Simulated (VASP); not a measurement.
# Zr4Al3 (P6/mmm) in VASP: single point with r2SCAN

Aim: the single point of Zr4Al3 with r2SCAN.

All numbers are computed with VASP 6.6.1; they aren't measurements. Logs are shortened: lines on timing, memory, paths and dates and some standing lists are left out, and cuts for length are marked.

## (1) The cell of the first run

It takes space group P6/mmm (No. 191, hexagonal). Conventional cell: a = 5.434 Å, b = 5.434 Å, c = 5.394 Å, α = 90.00°, β = 90.00°, γ = 120.00°. Within 3.4 Å of Zr (site symmetry 6mm) lie 8 Zr at 2.58 to 3.39 Å and 6 Al at 3.06 Å. Within 4.1 Å of Zr (site symmetry -6m2) lie 6 Al at 3.12 Å and 9 Zr at 3.14 to 3.39 Å. Within 3.6 Å of Al (site symmetry mmm) lie 4 Al at 2.72 Å and 8 Zr at 3.06 to 3.12 Å.

## (2) Single point, r2SCAN

Input file POSCAR:

```
Zr4Al3
1.0
    5.4339808190      0.0000000000      0.0000000000
   -2.7169904095      4.7059654330      0.0000000000
    0.0000000000      0.0000000000      5.3942617377
Zr Al
4 3
Direct
    0.0000000000      0.0000000000      0.2607272471
    0.0000000000      0.0000000000      0.7392727529
    0.3333333333      0.6666666667      0.5000000000
    0.6666666667      0.3333333333      0.5000000000
    0.0000000000      0.5000000000      0.0000000000
    0.5000000000      0.0000000000      0.0000000000
    0.5000000000      0.5000000000      0.0000000000
```

Input file INCAR.step1:

```
SYSTEM = Zr4Al3
ALGO     = Normal         ! electronic algorithm
EDIFF    = 1E-4           ! SCF threshold, eV
ENCUT    = 520            ! plane-wave cutoff, eV
GGA      = PE             ! functional
ISMEAR   = 1              ! smearing method
LASPH    = .True.         ! aspherical terms in the spheres
LCHARG   = .False.        ! write CHGCAR
LREAL    = .False.        ! projectors in reciprocal space
LWAVE    = .True.         ! write WAVECAR
NBANDS   = 38             ! bands
NELM     = 100            ! most SCF steps
PREC     = Accurate       ! precision mode
SIGMA    = 0.05           ! smearing width, eV
```

Input file INCAR.step2:

```
SYSTEM = Zr4Al3
ALGO     = Normal         ! electronic algorithm
EDIFF    = 1E-6           ! SCF threshold, eV
ENCUT    = 520            ! plane-wave cutoff, eV
ISIF     = 2              ! what is computed and relaxed
ISMEAR   = 1              ! smearing method
ISTART   = 1            
LASPH    = .True.         ! aspherical terms in the spheres
LCHARG   = .False.        ! write CHGCAR
LMIXTAU  = .True.       
LREAL    = .False.        ! projectors in reciprocal space
LWAVE    = .False.        ! write WAVECAR
METAGGA  = R2SCAN         ! meta-GGA
NBANDS   = 38             ! bands
NELM     = 100            ! most SCF steps
PREC     = Accurate       ! precision mode
SIGMA    = 0.05           ! smearing width, eV
```

Input file KPOINTS:

```
k-points
0
Gamma
  5 5 5
  0 0 0
```

Potentials or basis: VASP PAW PBE potentials, release 64 (Zr_sv, Al).

Started as:

```sh
$ cat potpaw_PBE.64/Zr_sv/POTCAR potpaw_PBE.64/Al/POTCAR > POTCAR
$ cp INCAR.step1 INCAR
$ mpirun -np 1 vasp_std > vasp.out
$ cp INCAR.step2 INCAR
$ mpirun -np 1 vasp_std > vasp.out
```

OUTCAR:

```text
SYSTEM = Zr4Al3
   EDIFF = 1E-6
   ENCUT = 520
   ISIF = 2
   ISMEAR = 1
   ISTART = 1
   LASPH = .True.
   LREAL = .False.
   METAGGA = R2SCAN
   NELM = 100
   PREC = Accurate

 ion  position               nearest neighbor table
   1  0.000  0.000  0.261-   2 2.58   2 2.81   6 3.06   6 3.06   5 3.06   5 3.06   7 3.06   7 3.06
                             4 3.39   3 3.39   4 3.39   3 3.39   3 3.39   4 3.39
   2  0.000  0.000  0.739-   1 2.58   1 2.81   6 3.06   6 3.06   7 3.06   5 3.06   5 3.06   7 3.06
                             3 3.39   4 3.39   4 3.39   3 3.39   3 3.39   4 3.39
   3  0.333  0.667  0.500-   5 3.12   5 3.12   6 3.12   6 3.12   7 3.12   7 3.12   4 3.14   4 3.14
                             4 3.14   1 3.39   2 3.39   2 3.39   1 3.39   2 3.39   1 3.39
   4  0.667  0.333  0.500-   5 3.12   5 3.12   6 3.12   6 3.12   7 3.12   7 3.12   3 3.14   3 3.14
                             3 3.14   1 3.39   2 3.39   1 3.39   2 3.39   1 3.39   2 3.39
   5  0.000  0.500  0.000-   7 2.72   7 2.72   6 2.72   6 2.72   1 3.06   2 3.06   1 3.06   2 3.06
                             3 3.12   4 3.12   3 3.12   4 3.12
   6  0.500  0.000  0.000-   5 2.72   7 2.72   7 2.72   5 2.72   1 3.06   1 3.06   2 3.06   2 3.06
                             3 3.12   4 3.12   3 3.12   4 3.12
   7  0.500  0.500  0.000-   5 2.72   5 2.72   6 2.72   6 2.72   1 3.06   2 3.06   1 3.06   2 3.06
                             3 3.12   4 3.12   3 3.12   4 3.12

  LATTYP: Found a hexagonal cell.
 ALAT       =     5.4339808190
 C/A-ratio  =     0.9926906107

  Lattice vectors:

 A1 = (   5.4339808190,   0.0000000000,   0.0000000000)
 A2 = (  -2.7169904095,   4.7059654330,   0.0000000000)
 A3 = (   0.0000000000,   0.0000000000,   5.3942617377)

Analysis of symmetry for initial positions (statically):
=====================================================================
 Subroutine PRICEL returns:
 Original cell was already a primitive cell.

 Routine SETGRP: Setting up the symmetry group for a
 hexagonal supercell.

 Subroutine GETGRP returns: Found 24 space group operations
 (whereof 24 operations were pure point group operations)
 out of a pool of 24 trial point group operations.

The static configuration has the point symmetry D_6h.

Analysis of symmetry for dynamics (positions and initial velocities):
=====================================================================
 Subroutine PRICEL returns:
 Original cell was already a primitive cell.

 Routine SETGRP: Setting up the symmetry group for a
 hexagonal supercell.

 Subroutine GETGRP returns: Found 24 space group operations
[... 109 lines left out ...]
   ISIF   =      2    stress and relaxation
   ISYM   =      2    0-nonsym 1-usesym 2-fastsym
   POTIM  = 0.5000    time-step for ionic-motion
   TEBEG  =    0.0;   TEEND  =   0.0 temperature during run
   PSTRESS=    0.0 pullay stress
   NELECT =      57.0000    total number of electrons
   NUPDOWN=      -1.0000    fix difference up-down
   EMIN   =  10.00;   EMAX   =-10.00  energy-range for DOS
   EFERMI =   0.00;   METHOD = LEGACY
   ISMEAR =     1;   SIGMA  =   0.05  broadening in eV -4-tet -1-fermi 0-gaus
   EFERMI_NEDOS =   21; number of points for ismear=-14 and -15
   IALGO  =     38    algorithm
   IMIX   =      4    mixing-type and parameters
     AMIX     =   0.40;   BMIX     =  1.00
     AMIX_MAG =   1.60;   BMIX_MAG =  1.00
  volume/ion in A,a.u.               =      19.71       132.98
  Fermi-wavevector in a.u.,A,eV,Ry     =   1.219364  2.304265 20.229815  1.486849
  Thomas-Fermi vector in A             =   2.354619
   LORBIT       =      0    0 simple, 1 ext, 2 COOP (PROOUT), +10 PAW based schemes
   METAGGA = R2SCAN    functional components
   LHFCALC =     F    Hartree Fock is set to
   AEXX    =    0.0000 exact exchange contribution
   IVDW    =     0    specifies the selected vdW correction
   LEPSILON=     F    determine dielectric tensor
   LRPA    =     F    only Hartree local field effects (RPA)
 non-spin polarized calculation
 Methfessel and Paxton  Order N= 1 SIGMA  =   0.05
  energy-cutoff  :      520.00
  volume of cell :      137.94
 maximum number of plane-waves:      3747
   NGX = 21   NGY = 21   NGZ = 21

 number of electron      56.9999999 magnetization

 Free energy of the ion-electron system (eV)
  ---------------------------------------------------
  ext. energy  EPLUGINS =         0.00000000
  ---------------------------------------------------
  free energy    TOTEN  =      -114.84205641 eV

  energy without entropy =     -114.84000989  energy(sigma->0) =     -114.84137424

 E-fermi :   8.7156     XC(G=0): -11.7294

 val. band max:        8.7099208862   @ k =   0.4000   0.2000   0.4000
 cond. band min:       8.7354816809   @ k =   0.4000   0.2000   0.2000
 fundamental gap:      0.0255607947
 Fermi energy:         8.7155553744

 k-point     1 :       0.0000    0.0000    0.0000
  band No.  band energies     occupation
      1     -41.7586      2.00000
      2     -41.6593      2.00000
      3     -41.4529      2.00000
      4     -41.0982      2.00000
      5     -19.9533      2.00000
      6     -19.2218      2.00000
[... 604 lines left out ...]
     37      11.4660      0.00000
     38      12.0507      0.00000

------------------------ aborting loop because EDIFF is reached ----------------------------------------

  FORCE on cell =-STRESS in cart. coord.  units (eV):
  Direction    XX          YY          ZZ          XY          YZ          ZX
  --------------------------------------------------------------------------------------
  -------------------------------------------------------------------------------------
  Total        0.0956559      0.0956559     -0.4535574      0.0000000      0.0000000      0.0000000
  in kB        1.1110241      1.1110241     -5.2679781      0.0000000      0.0000000      0.0000000
  external PRESSURE =      -1.0153099 kB  Pullay stress =       0.0000000 kB

 VOLUME and BASIS-vectors are now :
 -----------------------------------------------------------------------------
  energy-cutoff  :      520.00
  volume of cell :      137.94
      direct lattice vectors                 reciprocal lattice vectors
     5.433980819  0.000000000  0.000000000     0.184027149  0.106248124  0.000000000
    -2.716990410  4.705965433  0.000000000     0.000000000  0.212496248  0.000000000
     0.000000000  0.000000000  5.394261738     0.000000000  0.000000000  0.185382180

 POSITION                                       TOTAL-FORCE (eV/Angst)
 -----------------------------------------------------------------------------------
      0.00000      0.00000      1.40643        -0.000000      0.000000     -0.018911
      0.00000      0.00000      3.98783         0.000000     -0.000000      0.018911
     -0.00000      3.13731      2.69713        -0.000000      0.000000     -0.000000
      2.71699      1.56866      2.69713         0.000000     -0.000000      0.000000
     -1.35850      2.35298      0.00000        -0.000000     -0.000000      0.000000
      2.71699      0.00000      0.00000        -0.000000     -0.000000      0.000000
      1.35850      2.35298      0.00000        -0.000000     -0.000000      0.000000
 -----------------------------------------------------------------------------------
    total drift:                               -0.000000      0.000000      0.000000

  FREE ENERGIE OF THE ION-ELECTRON SYSTEM (eV)
  ---------------------------------------------------
  free  energy   TOTEN  =      -114.8420564107 eV

  energy  without entropy=     -114.8400098885  energy(sigma->0) =     -114.84137424
```

Run time: 4 min. Hardware: 1 thread of Intel Xeon Platinum 8488C (Sapphire Rapids), shared host; peak memory 0.28 GiB.

Results:

```yaml
Free_energy: -114.8421 eV
Pressure: -0.1 GPa
Largest_force: 0.019 eV/Å
```

Forces on the atoms (eV/Å):
```
Zr   0.000  0.000 -0.019
Zr   0.000  0.000  0.019
Zr   0.000  0.000  0.000
Zr   0.000  0.000  0.000
Al   0.000  0.000  0.000
Al   0.000  0.000  0.000
Al   0.000  0.000  0.000
```

Caveat: the PAW data sets were made with another functional, which shifts forces and pressure a little.
